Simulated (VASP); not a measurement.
# B13C2 (R-3m) in VASP: single point with PBEsol

Aim: the single point of B13C2 with PBEsol.

All numbers are computed with VASP 6.6.1; they aren't measurements. Logs are shortened: lines on timing, memory, paths and dates and some standing lists are left out, and cuts for length are marked.

**1. The cell of the first run**

It takes space group R-3m (No. 166, trigonal). Conventional cell: a = 5.584 Å, b = 5.584 Å, c = 11.910 Å, α = 90.00°, β = 90.00°, γ = 120.00°. B (site symmetry -3m) has 2 C at 1.44 Å within 1.9 Å. B (site symmetry m) has 1 C at 1.58 Å and 5 B at 1.76 to 1.79 Å within 2.1 Å. B (site symmetry m) has 6 B at 1.73 to 1.79 Å within 2.3 Å. Within 1.9 Å of C (site symmetry 3m) lie 4 B at 1.44 to 1.58 Å.

**2. Single point, PBEsol (7.15 Å³/atom)**

INCAR reads:

```
SYSTEM = B13C2
  ALGO = Normal
  EDIFF = 1E-6
  ENCUT = 520
  GGA = PS
  ISIF = 2
  ISMEAR = 0
  LASPH = .TRUE.
  LCHARG = .TRUE.
  LELF = .TRUE.
  LREAL = Auto
  LVHAR = .TRUE.
  LWAVE = .FALSE.
  NBANDS = 36
  NELM = 100
  PREC = Accurate
  SIGMA = 0.1
```

KPOINTS reads:

```
k-points
0
G
  9 9 9
  0 0 0
```

POSCAR reads:

```
B13C2
1.0
    2.7919540755      1.6119354370      3.9700819673
   -2.7919540755      1.6119354370      3.9700819673
    0.0000000000     -3.2238708741      3.9700819673
B C
13 2
Direct
    0.5000000000      0.5000000000      0.5000000000
    0.8033931224      0.3183392708      0.8033931224
    0.8033931224      0.8033931224      0.3183392708
    0.3183392708      0.8033931224      0.8033931224
    0.6816607292      0.1966068776      0.1966068776
    0.1966068776      0.6816607292      0.1966068776
    0.1966068776      0.1966068776      0.6816607292
    0.0084962537      0.3243649739      0.0084962537
    0.0084962537      0.0084962537      0.3243649739
    0.3243649739      0.0084962537      0.0084962537
    0.6756350261      0.9915037463      0.9915037463
    0.9915037463      0.6756350261      0.9915037463
    0.9915037463      0.9915037463      0.6756350261
    0.6205433097      0.6205433097      0.6205433097
    0.3794566903      0.3794566903      0.3794566903
```

Potentials or basis: VASP PAW PBE potentials, release 64 (B, C).

On the command line:

```sh
> cat potpaw_PBE.64/B/POTCAR potpaw_PBE.64/C/POTCAR > POTCAR
> mpirun -np 1 vasp_std > vasp.out
```

OUTCAR:

```text
SYSTEM = B13C2
   EDIFF = 1E-6
   ENCUT = 520
   GGA = PS
   ISIF = 2
   ISMEAR = 0
   LASPH = .TRUE.
   LREAL = Auto
   NELM = 100
   PREC = Accurate

 ion  position               nearest neighbor table
   1  0.500  0.500  0.500-  14 1.44  15 1.44
   2  0.803  0.318  0.803-  14 1.58   5 1.76   7 1.76   8 1.77  11 1.79  13 1.79
   3  0.803  0.803  0.318-  14 1.58   6 1.76   5 1.76   9 1.77  12 1.79  11 1.79
   4  0.318  0.803  0.803-  14 1.58   6 1.76   7 1.76  10 1.77  12 1.79  13 1.79
   5  0.682  0.197  0.197-  15 1.58   2 1.76   3 1.76  11 1.77   8 1.79   9 1.79
   6  0.197  0.682  0.197-  15 1.58   4 1.76   3 1.76  12 1.77  10 1.79   9 1.79
   7  0.197  0.197  0.682-  15 1.58   4 1.76   2 1.76  13 1.77   8 1.79  10 1.79
   8  0.008  0.324  0.008-  12 1.73   9 1.76  10 1.76   2 1.77   5 1.79   7 1.79
   9  0.008  0.008  0.324-  13 1.73  10 1.76   8 1.76   3 1.77   6 1.79   5 1.79
  10  0.324  0.008  0.008-  11 1.73   9 1.76   8 1.76   4 1.77   6 1.79   7 1.79
  11  0.676  0.992  0.992-  10 1.73  13 1.76  12 1.76   5 1.77   2 1.79   3 1.79
  12  0.992  0.676  0.992-   8 1.73  13 1.76  11 1.76   6 1.77   4 1.79   3 1.79
  13  0.992  0.992  0.676-   9 1.73  11 1.76  12 1.76   7 1.77   2 1.79   4 1.79
  14  0.621  0.621  0.621-   1 1.44   3 1.58   2 1.58   4 1.58
  15  0.379  0.379  0.379-   1 1.44   7 1.58   6 1.58   5 1.58

  LATTYP: Found a trigonal (rhomboedric) cell.
 ALAT       =     5.1141855891
 COS(alpha) =     0.4039350732

  Lattice vectors:

 A1 = (   2.7919540755,   1.6119354370,   3.9700819673)
 A2 = (  -2.7919540755,   1.6119354370,   3.9700819673)
 A3 = (   0.0000000000,  -3.2238708741,   3.9700819673)

Analysis of symmetry for initial positions (statically):
=====================================================================
 Subroutine PRICEL returns:
 Original cell was already a primitive cell.

 Routine SETGRP: Setting up the symmetry group for a
 trigonal (rhombohedral) supercell.

 Subroutine GETGRP returns: Found 12 space group operations
 (whereof 12 operations were pure point group operations)
 out of a pool of 12 trial point group operations.

The static configuration has the point symmetry D_3d.

Analysis of symmetry for dynamics (positions and initial velocities):
=====================================================================
 Subroutine PRICEL returns:
 Original cell was already a primitive cell.

 Routine SETGRP: Setting up the symmetry group for a
 trigonal (rhombohedral) supercell.

 Subroutine GETGRP returns: Found 12 space group operations
 (whereof 12 operations were pure point group operations)
 out of a pool of 12 trial point group operations.

The dynamic configuration has the point symmetry D_3d.

 Subroutine INISYM returns: Found 12 space group operations
 (whereof 12 operations are pure point group operations),
 and found     1 'primitive' translations

----------------------------------------------------------------------------------------

                                     Primitive cell

  volume of cell :     107.2029

  direct lattice vectors                    reciprocal lattice vectors
     2.791954076  1.611935437  3.970081967     0.179086040  0.103395374  0.083961323
    -2.791954076  1.611935437  3.970081967    -0.179086040  0.103395374  0.083961323
     0.000000000 -3.223870874  3.970081967     0.000000000 -0.206790747  0.083961323

  length of vectors
     5.114185589  5.114185589  5.114185589     0.223185835  0.223185835  0.223185835

  position of ions in fractional coordinates (direct lattice)
     0.500000000  0.500000000  0.500000000
     0.803393122  0.318339271  0.803393122
     0.803393122  0.803393122  0.318339271
     0.318339271  0.803393122  0.803393122
     0.681660729  0.196606878  0.196606878
     0.196606878  0.681660729  0.196606878
     0.196606878  0.196606878  0.681660729
     0.008496254  0.324364974  0.008496254
     0.008496254  0.008496254  0.324364974
     0.324364974  0.008496254  0.008496254
     0.675635026  0.991503746  0.991503746
     0.991503746  0.675635026  0.991503746
     0.991503746  0.991503746  0.675635026
     0.620543310  0.620543310  0.620543310
     0.379456690  0.379456690  0.379456690

[... 31 lines left out ...]
     0.000000000 -0.022976750  0.009329036    -0.000000000 -0.000000000  0.111111111

  Length of vectors
     0.024798426  0.024798426  0.024798426

  Shift w.r.t. Gamma in fractional coordinates (k-lattice)
     0.000000000  0.000000000  0.000000000

 Subroutine IBZKPT returns following result:
 ===========================================

 Found     85 irreducible k-points:

 Following reciprocal coordinates:
            Coordinates               Weight
  0.000000  0.000000  0.000000      1.000000
  0.111111  0.000000  0.000000      6.000000
  0.222222  0.000000  0.000000      6.000000
  0.333333  0.000000 -0.000000      6.000000
  0.444444  0.000000  0.000000      6.000000
  0.111111  0.111111  0.000000      6.000000
[... 16 lines left out ...]
 -0.333333  0.333333  0.000000      6.000000
  0.444444  0.444444  0.000000      6.000000
 [... further k-points ...]
   k-points           NKPTS =     85   k-points in BZ     NKDIM =     85   number of bands    NBANDS=     36
   number of dos      NEDOS =    301   number of ions     NIONS =     15
   total plane-waves  NPLWV =  64000
   dimension x,y,z NGX =    40 NGY =   40 NGZ =   40
   dimension x,y,z NGXF=    80 NGYF=   80 NGZF=   80
   ions per type =              13   2
   NGX,Y,Z   is equivalent  to a cutoff of  13.00, 13.00, 13.00 a.u.
   NGXF,Y,Z  is equivalent  to a cutoff of  26.01, 26.01, 26.01 a.u.
 SYSTEM =  B13C2
   PREC   = accura    normal or accurate (medium, high low for compatibility)
   ISTART =      0    job   : 0-new  1-cont  2-samecut
   ICHARG =      2    charge: 1-file 2-atom 10-const
   ISPIN  =      1    spin polarized calculation?
   LNONCOLLINEAR =      F non collinear calculations
   LSORBIT =      F    spin-orbit coupling
   LASPH  =      T    aspherical Exc in radial PAW
   ENCUT  =  520.0 eV  38.22 Ry    6.18 a.u.   9.51  9.51  9.51*2*pi/ulx,y,z
   NELM   =    100;   NELMIN=  2; NELMDL= -5     # of ELM steps
   EDIFF  = 0.1E-05   stopping-criterion for ELM
   LREAL  =      T    real-space projection
   EDIFFG = 0.1E-04   stopping-criterion for IOM
   NSW    =      0    number of steps for IOM
   IBRION =     -1    ionic relax: 0-MD 1-quasi-New 2-CG
   NFREE  =      0    steps in history (QN), initial steepest desc. (CG)
   ISIF   =      2    stress and relaxation
   ISYM   =      2    0-nonsym 1-usesym 2-fastsym
   POTIM  = 0.5000    time-step for ionic-motion
   TEBEG  =    0.0;   TEEND  =   0.0 temperature during run
   PSTRESS=    0.0 pullay stress
   NELECT =      47.0000    total number of electrons
   NUPDOWN=      -1.0000    fix difference up-down
   EMIN   =  10.00;   EMAX   =-10.00  energy-range for DOS
   EFERMI =   0.00;   METHOD = LEGACY
   ISMEAR =     0;   SIGMA  =   0.10  broadening in eV -4-tet -1-fermi 0-gaus
   EFERMI_NEDOS =   21; number of points for ismear=-14 and -15
   IALGO  =     38    algorithm
   IMIX   =      4    mixing-type and parameters
     AMIX     =   0.40;   BMIX     =  1.00
     AMIX_MAG =   1.60;   BMIX_MAG =  1.00
  volume/ion in A,a.u.               =       7.15        48.23
  Fermi-wavevector in a.u.,A,eV,Ry     =   1.243670  2.350196 21.044344  1.546716
  Thomas-Fermi vector in A             =   2.377971
   LORBIT       =      0    0 simple, 1 ext, 2 COOP (PROOUT), +10 PAW based schemes
   GGA     = PS    functional components
   LHFCALC =     F    Hartree Fock is set to
   AEXX    =    0.0000 exact exchange contribution
   IVDW    =     0    specifies the selected vdW correction
   LEPSILON=     F    determine dielectric tensor
   LRPA    =     F    only Hartree local field effects (RPA)
 non-spin polarized calculation
 Gauss-broadening in eV      SIGMA  =   0.10
  energy-cutoff  :      520.00
  volume of cell :      107.20
 maximum number of plane-waves:      2913
 NGX is ok and might be reduce to    40
   NGX = 19   NGY = 19   NGZ = 19

 number of electron      47.0000000 magnetization

 Free energy of the ion-electron system (eV)
  ---------------------------------------------------
  ext. energy  EPLUGINS =         0.00000000
  ---------------------------------------------------
  free energy    TOTEN  =      -111.72350894 eV

  energy without entropy =     -111.70594798  energy(sigma->0) =     -111.71472846

 E-fermi :   4.8295     XC(G=0): -11.7295

 val. band max:        4.8223839885   @ k =   0.1111   0.1111   0.0000
 cond. band min:       4.8375554943   @ k =  -0.3333   0.2222   0.0000
 fundamental gap:      0.0151715058
 Fermi energy:         4.8295167926

 k-point     1 :       0.0000    0.0000    0.0000
  band No.  band energies     occupation
      1     -10.5034      2.00000
      2      -7.4069      2.00000
      3      -7.0685      2.00000
      4      -5.0681      2.00000
      5      -5.0681      2.00000
      6      -4.3727      2.00000
[... 901 lines left out ...]
     34      13.8750      0.00000
     35      14.3067      0.00000

 [... further k-points ...]

 [bands above 35 left out]

------------------------ aborting loop because EDIFF is reached ----------------------------------------

  FORCE on cell =-STRESS in cart. coord.  units (eV):
  Direction    XX          YY          ZZ          XY          YZ          ZX
  --------------------------------------------------------------------------------------
  -------------------------------------------------------------------------------------
  Total        5.1232774      5.1232774      5.1324017      0.0000000     -0.0000000      0.0000000
  in kB       76.5687954     76.5687954     76.7051605      0.0000000     -0.0000000      0.0000000
  external PRESSURE =      76.6142504 kB  Pullay stress =       0.0000000 kB

 VOLUME and BASIS-vectors are now :
 -----------------------------------------------------------------------------
  energy-cutoff  :      520.00
  volume of cell :      107.20
      direct lattice vectors                 reciprocal lattice vectors
     2.791954076  1.611935437  3.970081967     0.179086040  0.103395374  0.083961323
    -2.791954076  1.611935437  3.970081967    -0.179086040  0.103395374  0.083961323
     0.000000000 -3.223870874  3.970081967     0.000000000 -0.206790747  0.083961323

 POSITION                                       TOTAL-FORCE (eV/Angst)
 -----------------------------------------------------------------------------------
      0.00000     -0.00000      5.95512         0.000000      0.000000     -0.000000
      1.35425     -0.78188      7.64291        -0.001136      0.000656     -0.001250
      0.00000      1.56375      7.64291         0.000000     -0.001312     -0.001250
     -1.35425     -0.78188      7.64291         0.001136      0.000656     -0.001250
      1.35425      0.78188      4.26734        -0.001136     -0.000656      0.001250
     -1.35425      0.78188      4.26734         0.001136     -0.000656      0.001250
      0.00000     -1.56375      4.26734         0.000000      0.001312      0.001250
     -0.88189      0.50916      1.35522        -0.014395      0.008311      0.017335
      0.00000     -1.01832      1.35522         0.000000     -0.016622      0.017335
      0.88189      0.50916      1.35522         0.014395      0.008311      0.017335
     -0.88189     -0.50916     10.55503        -0.014395     -0.008311     -0.017335
      0.88189     -0.50916     10.55503         0.014395     -0.008311     -0.017335
      0.00000      1.01832     10.55503         0.000000      0.016622     -0.017335
      0.00000     -0.00000      7.39082         0.000000     -0.000000      0.024830
      0.00000     -0.00000      4.51942         0.000000      0.000000     -0.024830
 -----------------------------------------------------------------------------------
    total drift:                                0.000000     -0.000000      0.000000

  FREE ENERGIE OF THE ION-ELECTRON SYSTEM (eV)
  ---------------------------------------------------
  free  energy   TOTEN  =      -111.7235089362 eV

  energy  without entropy=     -111.7059479825  energy(sigma->0) =     -111.71472846
```

Wall time 16 min (1 thread of Oxide Virtual Turin-like, shared host); peak memory 0.32 GiB.

Results:

- Free energy: -111.7235 eV
- Pressure: 7.7 GPa
- Largest force: 0.025 eV/Å
- Band gap on the k mesh: zero (an odd number of electrons rules out a gap without spin polarisation)

Forces in eV/Å, atoms in the order of the input:
```
B    0.000  0.000  0.000
B   -0.001  0.001 -0.001
B    0.000 -0.001 -0.001
B    0.001  0.001 -0.001
B   -0.001 -0.001  0.001
B    0.001 -0.001  0.001
B    0.000  0.001  0.001
B   -0.014  0.008  0.017
B    0.000 -0.017  0.017
B    0.014  0.008  0.017
B   -0.014 -0.008 -0.017
B    0.014 -0.008 -0.017
B    0.000  0.017 -0.017
C    0.000  0.000  0.025
C    0.000  0.000 -0.025
```

Caveat: the cell stands under pressure; the PAW data sets were made with another functional, which shifts forces and pressure a little.
